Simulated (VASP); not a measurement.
# CuSn (Sorosite) (P6_3/mmc) in VASP: a series of runs

Runs on CuSn (Sorosite). Level: PBEsol. Tasks: single point.

All numbers are computed with VASP 6.6.1; they aren't measurements. Logs are shortened: lines on timing, memory, paths and dates and some standing lists are left out, and cuts for length are marked.

## Step 1: The structure

It takes space group P6_3/mmc (No. 194, hexagonal). Conventional cell: a = 4.120 Å, b = 4.120 Å, c = 4.975 Å, α = 90.00°, β = 90.00°, γ = 120.00°. Cu (site symmetry -3m) has 2 Cu at 2.49 Å and 6 Sn at 2.68 Å as nearest neighbours. Around Sn (site symmetry -6m2) lie 6 Cu at 2.68 Å.

## Step 2: Single point, PBEsol (cell and atoms relaxed tightly for response)

File INCAR:

```
PREC = Accurate
ENCUT = 520
EDIFF = 1E-6
ISMEAR = -1
SIGMA = 0.15
LREAL = F
LASPH = T
NELM = 100
ALGO = Fast
ISIF = 2
LWAVE = F
LCHARG = T
GGA = PS
LELF = T
LVHAR = T
NBANDS = 33
```

File KPOINTS:

```
regular mesh
0
Gamma
  12 12 8
```

File POSCAR:

```
CuSn
1.0
    4.1199020277      0.0000000000      0.0000000000
   -2.0599510139      3.5679398171      0.0000000000
    0.0000000000      0.0000000000      4.9822546846
Cu Sn
2 2
Direct
    0.0000000000      0.0000000000      0.0000000000
    0.0000000000      0.0000000000      0.5000000000
    0.3333333333      0.6666666667      0.2500000000
    0.6666666667      0.3333333333      0.7500000000
```

Potentials or basis: VASP PAW PBE potentials, release 64 (Cu, Sn_d).

Started as:

```console
cat potpaw_PBE.64/Cu/POTCAR potpaw_PBE.64/Sn_d/POTCAR > POTCAR
mpirun -np 1 vasp_std > vasp.out
```

OUTCAR:

```text
PREC = Accurate
   ENCUT = 520
   EDIFF = 1E-6
   ISMEAR = -1
   LREAL = F
   LASPH = T
   NELM = 100
   ISIF = 2
   GGA = PS

 ion  position               nearest neighbor table
   1  0.000  0.000  0.000-   2 2.49   2 2.49   4 2.69   3 2.69   4 2.69   3 2.69   4 2.69   3 2.69

   2  0.000  0.000  0.500-   1 2.49   1 2.49   4 2.69   3 2.69   4 2.69   3 2.69   4 2.69   3 2.69

   3  0.333  0.667  0.250-   1 2.69   2 2.69   1 2.69   2 2.69   1 2.69   2 2.69   4 3.44   4 3.44
                             4 3.44   4 3.44   4 3.44   4 3.44
   4  0.667  0.333  0.750-   1 2.69   2 2.69   1 2.69   2 2.69   1 2.69   2 2.69   3 3.44   3 3.44
                             3 3.44   3 3.44   3 3.44   3 3.44

  LATTYP: Found a hexagonal cell.
 ALAT       =     4.1199020277
 C/A-ratio  =     1.2093138747

  Lattice vectors:

 A1 = (   4.1199020277,   0.0000000000,   0.0000000000)
 A2 = (  -2.0599510139,   3.5679398171,   0.0000000000)
 A3 = (   0.0000000000,   0.0000000000,   4.9822546846)

Analysis of symmetry for initial positions (statically):
=====================================================================
 Subroutine PRICEL returns:
 Original cell was already a primitive cell.

 Routine SETGRP: Setting up the symmetry group for a
 hexagonal supercell.

 Subroutine GETGRP returns: Found 24 space group operations
 (whereof 12 operations were pure point group operations)
 out of a pool of 24 trial point group operations.

The static configuration has the point symmetry D_3d.
 The point group associated with its full space group is D_6h.

Analysis of symmetry for dynamics (positions and initial velocities):
=====================================================================
 Subroutine PRICEL returns:
 Original cell was already a primitive cell.

 Routine SETGRP: Setting up the symmetry group for a
 hexagonal supercell.

 Subroutine GETGRP returns: Found 24 space group operations
 (whereof 12 operations were pure point group operations)
 out of a pool of 24 trial point group operations.

The dynamic configuration has the point symmetry D_3d.
 The point group associated with its full space group is D_6h.

 Subroutine INISYM returns: Found 24 space group operations
 (whereof 12 operations are pure point group operations),
 and found     1 'primitive' translations

----------------------------------------------------------------------------------------

                                     Primitive cell

  volume of cell :      73.2370

  direct lattice vectors                    reciprocal lattice vectors
     4.119902028  0.000000000  0.000000000     0.242724219  0.140136893  0.000000000
    -2.059951014  3.567939817  0.000000000     0.000000000  0.280273786  0.000000000
     0.000000000  0.000000000  4.982254685     0.000000000  0.000000000  0.200712341

  length of vectors
     4.119902028  4.119902028  4.982254685     0.280273786  0.280273786  0.200712341

  position of ions in fractional coordinates (direct lattice)
     0.000000000  0.000000000  0.000000000
     0.000000000  0.000000000  0.500000000
     0.333333333  0.666666667  0.250000000
     0.666666667  0.333333333  0.750000000

  ion indices of the primitive-cell ions
   primitive index   ion index
                 1           1
                 2           2
                 3           3
                 4           4

----------------------------------------------------------------------------------------

 KPOINTS: regular mesh

Automatic generation of k-mesh.
 Grid dimensions read from file:
 generate k-points for:   12   12    8

 Generating k-lattice:

  Cartesian coordinates                     Fractional coordinates (reciprocal lattice)
     0.020227018  0.011678074  0.000000000     0.083333333  0.000000000  0.000000000
     0.000000000  0.023356149  0.000000000     0.000000000  0.083333333  0.000000000
     0.000000000  0.000000000  0.025089043     0.000000000  0.000000000  0.125000000

  Length of vectors
     0.023356149  0.023356149  0.025089043

  Shift w.r.t. Gamma in fractional coordinates (k-lattice)
     0.000000000  0.000000000  0.000000000

 Subroutine IBZKPT returns following result:
 ===========================================

 Found     95 irreducible k-points:

 Following reciprocal coordinates:
            Coordinates               Weight
  0.000000  0.000000  0.000000      1.000000
  0.083333  0.000000  0.000000      6.000000
  0.166667  0.000000  0.000000      6.000000
  0.250000  0.000000  0.000000      6.000000
  0.333333  0.000000  0.000000      6.000000
  0.416667  0.000000  0.000000      6.000000
[... 16 lines left out ...]
  0.250000  0.000000  0.125000     12.000000
  0.333333  0.000000  0.125000     12.000000
 [... further k-points ...]
   k-points           NKPTS =     95   k-points in BZ     NKDIM =     95   number of bands    NBANDS=     33
   number of dos      NEDOS =    301   number of ions     NIONS =      4
   total plane-waves  NPLWV =  40960
   dimension x,y,z NGX =    32 NGY =   32 NGZ =   40
   dimension x,y,z NGXF=    64 NGYF=   64 NGZF=   80
   ions per type =               2   2
   NGX,Y,Z   is equivalent  to a cutoff of  12.91, 12.91, 13.35 a.u.
   NGXF,Y,Z  is equivalent  to a cutoff of  25.83, 25.83, 26.69 a.u.
 SYSTEM =  unknown system
   PREC   = accura    normal or accurate (medium, high low for compatibility)
   ISTART =      0    job   : 0-new  1-cont  2-samecut
   ICHARG =      2    charge: 1-file 2-atom 10-const
   ISPIN  =      1    spin polarized calculation?
   LNONCOLLINEAR =      F non collinear calculations
   LSORBIT =      F    spin-orbit coupling
   LASPH  =      T    aspherical Exc in radial PAW
   ENCUT  =  520.0 eV  38.22 Ry    6.18 a.u.   7.66  7.66  9.26*2*pi/ulx,y,z
   NELM   =    100;   NELMIN=  2; NELMDL= -5     # of ELM steps
   EDIFF  = 0.1E-05   stopping-criterion for ELM
   LREAL  =      F    real-space projection
   EDIFFG = 0.1E-04   stopping-criterion for IOM
   NSW    =      0    number of steps for IOM
   IBRION =     -1    ionic relax: 0-MD 1-quasi-New 2-CG
   NFREE  =      0    steps in history (QN), initial steepest desc. (CG)
   ISIF   =      2    stress and relaxation
   ISYM   =      2    0-nonsym 1-usesym 2-fastsym
   POTIM  = 0.5000    time-step for ionic-motion
   TEBEG  =    0.0;   TEEND  =   0.0 temperature during run
   PSTRESS=    0.0 pullay stress
   NELECT =      50.0000    total number of electrons
   NUPDOWN=      -1.0000    fix difference up-down
   EMIN   =  10.00;   EMAX   =-10.00  energy-range for DOS
   EFERMI =   0.00;   METHOD = LEGACY
   ISMEAR =    -1;   SIGMA  =   0.15  broadening in eV -4-tet -1-fermi 0-gaus
   EFERMI_NEDOS =   21; number of points for ismear=-14 and -15
   IALGO  =     68    algorithm
   IMIX   =      4    mixing-type and parameters
     AMIX     =   0.40;   BMIX     =  1.00
     AMIX_MAG =   1.60;   BMIX_MAG =  1.00
  volume/ion in A,a.u.               =      18.31       123.56
  Fermi-wavevector in a.u.,A,eV,Ry     =   1.441522  2.724082 28.272726  2.077987
  Thomas-Fermi vector in A             =   2.560145
   LORBIT       =      0    0 simple, 1 ext, 2 COOP (PROOUT), +10 PAW based schemes
   GGA     = PS    functional components
   LHFCALC =     F    Hartree Fock is set to
   AEXX    =    0.0000 exact exchange contribution
   IVDW    =     0    specifies the selected vdW correction
   LEPSILON=     F    determine dielectric tensor
   LRPA    =     F    only Hartree local field effects (RPA)
 non-spin polarized calculation
 RMM-DIIS sequential band-by-band and
  energy-cutoff  :      520.00
  volume of cell :       73.24
 maximum number of plane-waves:      2004
 NGX is ok and might be reduce to    32
   NGX = 15   NGY = 15   NGZ = 19

 number of electron      49.9999990 magnetization

 Free energy of the ion-electron system (eV)
  ---------------------------------------------------
  ext. energy  EPLUGINS =         0.00000000
  ---------------------------------------------------
  free energy    TOTEN  =       -17.39439861 eV

  energy without entropy =      -17.29672046  energy(sigma->0) =      -17.34555953

 E-fermi :   8.5126     XC(G=0): -11.5162

 val. band max:        8.5118992788   @ k =   0.2500   0.0833   0.5000
 cond. band min:       8.5618839597   @ k =   0.3333   0.0833   0.1250
 fundamental gap:      0.0499846809
 Fermi energy:         8.5125647796

 k-point     1 :       0.0000    0.0000    0.0000
  band No.  band energies     occupation
      1     -12.8649      2.00000
      2     -12.8649      2.00000
      3     -12.8335      2.00000
      4     -12.7901      2.00000
      5     -12.7901      2.00000
      6     -12.7837      2.00000
[... 25 lines left out ...]
     32      15.9027      0.00000
     33      16.1568      0.00000

 k-point     2 :       0.0833    0.0000    0.0000
  band No.  band energies     occupation
      1     -12.8663      2.00000
      2     -12.8640      2.00000
      3     -12.8333      2.00000
      4     -12.7957      2.00000
      5     -12.7897      2.00000
      6     -12.7812      2.00000
[... 25 lines left out ...]
     32      15.6209      0.00000
     33      15.8649      0.00000

 k-point     3 :       0.1667    0.0000    0.0000
  band No.  band energies     occupation
      1     -12.8699      2.00000
      2     -12.8618      2.00000
      3     -12.8336      2.00000
      4     -12.8030      2.00000
      5     -12.7873      2.00000
      6     -12.7763      2.00000
[... 25 lines left out ...]
     32      15.4652      0.00000
     33      15.7720      0.00000

 k-point     4 :       0.2500    0.0000    0.0000
  band No.  band energies     occupation
      1     -12.8746      2.00000
      2     -12.8599      2.00000
      3     -12.8367      2.00000
      4     -12.8056      2.00000
      5     -12.7831      2.00000
      6     -12.7705      2.00000
[... 25 lines left out ...]
     32      15.0071      0.00000
     33      15.8674      0.00000

 k-point     5 :       0.3333    0.0000    0.0000
  band No.  band energies     occupation
      1     -12.8790      2.00000
      2     -12.8596      2.00000
      3     -12.8424      2.00000
      4     -12.8029      2.00000
      5     -12.7784      2.00000
      6     -12.7687      2.00000
[... 604 lines left out ...]
 k-point    22 :       0.1667    0.0000    0.1250
  band No.  band energies     occupation
      1     -12.8685      2.00000
      2     -12.8622      2.00000
      3     -12.8315      2.00000
      4     -12.8003      2.00000
      5     -12.7883      2.00000
      6     -12.7843      2.00000
[... 25 lines left out ...]
     32      14.8849      0.00000
     33      16.0997      0.00000

 k-point    23 :       0.2500    0.0000    0.1250
  band No.  band energies     occupation
      1     -12.8719      2.00000
      2     -12.8607      2.00000
      3     -12.8332      2.00000
      4     -12.8053      2.00000
      5     -12.7842      2.00000
      6     -12.7771      2.00000
[... 25 lines left out ...]
     32      15.2077      0.00000
     33      16.4690      0.00000

 k-point    24 :       0.3333    0.0000    0.1250
  band No.  band energies     occupation
      1     -12.8752      2.00000
      2     -12.8604      2.00000
      3     -12.8377      2.00000
      4     -12.8041      2.00000
      5     -12.7798      2.00000
      6     -12.7725      2.00000
[... 25 lines left out ...]
     32      15.9234      0.00000
     33      17.2964      0.00000

 [... further k-points ...]

------------------------ aborting loop because EDIFF is reached ----------------------------------------

  FORCE on cell =-STRESS in cart. coord.  units (eV):
  Direction    XX          YY          ZZ          XY          YZ          ZX
  --------------------------------------------------------------------------------------
  -------------------------------------------------------------------------------------
  Total        0.1121621      0.1121621      0.1520204     -0.0000000     -0.0000000      0.0000000
  in kB        2.4537272      2.4537272      3.3256919     -0.0000000     -0.0000000      0.0000000
  external PRESSURE =       2.7443821 kB  Pullay stress =       0.0000000 kB

 VOLUME and BASIS-vectors are now :
 -----------------------------------------------------------------------------
  energy-cutoff  :      520.00
  volume of cell :       73.24
      direct lattice vectors                 reciprocal lattice vectors
     4.119902028  0.000000000  0.000000000     0.242724219  0.140136893  0.000000000
    -2.059951014  3.567939817  0.000000000     0.000000000  0.280273786  0.000000000
     0.000000000  0.000000000  4.982254685     0.000000000  0.000000000  0.200712341

 POSITION                                       TOTAL-FORCE (eV/Angst)
 -----------------------------------------------------------------------------------
      0.00000      0.00000      0.00000         0.000000      0.000000     -0.000000
      0.00000      0.00000      2.49113         0.000000      0.000000     -0.000000
     -0.00000      2.37863      1.24556        -0.000000     -0.000000      0.000000
      2.05995      1.18931      3.73669         0.000000      0.000000      0.000000
 -----------------------------------------------------------------------------------
    total drift:                                0.000000     -0.000000      0.000000

  FREE ENERGIE OF THE ION-ELECTRON SYSTEM (eV)
  ---------------------------------------------------
  free  energy   TOTEN  =       -17.3943986106 eV

  energy  without entropy=      -17.2967204570  energy(sigma->0) =      -17.34555953
```

Wall time 2.1 min (1 thread of Intel Xeon 6975P-C (Granite Rapids), shared host); peak memory 0.33 GiB.

What came out:

```
Free energy            : -17.3944 eV
Pressure               : 0.3 GPa
Band gap on the k mesh : none (metal or under the smearing width)
```

Caveat: the PAW data sets were made with another functional, which shifts forces and pressure a little.

## Step 3: Single point, PBEsol

File INCAR:

```
SYSTEM = CuSn
ALGO = Fast ; EDIFF = 1E-6
ENCUT = 520 ; GGA = PS
ISIF = 2 ; ISMEAR = 0
LASPH = .TRUE. ; LCHARG = .TRUE.
LELF = .TRUE. ; LREAL = .FALSE.
LVHAR = .TRUE. ; LWAVE = .FALSE.
NBANDS = 33 ; NELM = 100
PREC = Accurate ; SIGMA = 0.1
```

File KPOINTS:

```
k-points
0
G
  12 12 8
  0 0 0
```

File POSCAR:

```
CuSn
1.0
    4.1199822534      0.0000000000      0.0000000000
   -2.0599911267      3.5680092946      0.0000000000
    0.0000000000      0.0000000000      4.9745038170
Cu Sn
2 2
Direct
    0.0000000000      0.0000000000      0.0000000000
    0.0000000000      0.0000000000      0.5000000000
    0.3333333333      0.6666666667      0.2500000000
    0.6666666667      0.3333333333      0.7500000000
```

Potentials or basis: VASP PAW PBE potentials, release 64 (Cu, Sn_d).

Started as:

```console
cat potpaw_PBE.64/Cu/POTCAR potpaw_PBE.64/Sn_d/POTCAR > POTCAR
mpirun -np 1 vasp_std > vasp.out
```

It took 3.3 min on 1 thread of Intel Xeon Platinum 8488C (Sapphire Rapids), shared host; peak memory 0.33 GiB.

Results (log left out):

```yaml
Free_energy: -17.3481 eV
Pressure: 0.2 GPa
Band_gap_on_the_k_mesh: none (metal or under the smearing width)
```

Levels at points of the mesh, in eV from the Fermi level:
```csv
k point,band 22,band 23,band 24,band 25,band 26,band 27,band 28,band 29
"(0.00, 0.00, 0.00)",-2.89,-1.36,1.07,1.07,2.26,2.26,3.38,3.97
"(0.50, 0.00, 0.00)",-2.89,-2.20,-1.80,-1.69,-1.03,0.91,3.06,4.80
"(0.00, 0.00, 0.50)",-3.50,1.94,1.94,2.25,2.25,2.25,2.25,4.72
"(0.50, 0.00, 0.50)",-3.38,-3.11,-3.11,0.23,0.23,1.67,1.67,6.60
```

Caveat: the PAW data sets were made with another functional, which shifts forces and pressure a little.
